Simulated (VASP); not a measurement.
A run of VASP 6.6.1:

Contents of INCAR:

```
SYSTEM = NbB2
PREC = Accurate
ENCUT = 520
EDIFF = 1E-6
ISMEAR = 0
SIGMA = 0.1
LREAL = .False.
LASPH = .True.
NELM = 100
ALGO = Fast
ISIF = 2
LWAVE = .False.
LCHARG = .True.
GGA = PE
LELF = .True.
LVHAR = .True.
NBANDS = 16
```

Contents of KPOINTS:

```
regular mesh
0
Gamma
  15 15 12
  0 0 0
```

File POSCAR:

```
NbB2
1.0
    3.0615214444      0.0000000000      0.0000000000
   -1.5307607222      2.7018253072      0.0000000000
    0.0000000000      0.0000000000      3.3414446593
Nb B
1 2
Direct
    0.0000000000      0.0000000000      0.0000000000
    0.3333333333      0.6666666667      0.5000000000
    0.6666666667      0.3333333333      0.5000000000
```

Potentials or basis: VASP PAW PBE potentials, release 64 (Nb_sv, B).

Run with:

```sh
$ cat potpaw_PBE.64/Nb_sv/POTCAR potpaw_PBE.64/B/POTCAR > POTCAR
$ mpirun -np 1 vasp_std > vasp.out
```

Hardware: 1 thread of Intel(R) Xeon(R) Platinum 8488C (Sapphire Rapids), on a shared host.

How long does it take, and how much memory?

It took 3.1 min on 1 thread of Intel(R) Xeon(R) Platinum 8488C (Sapphire Rapids) (shared host), peak memory 0.3 GiB. Counts: scf iterations 24, k points 448.
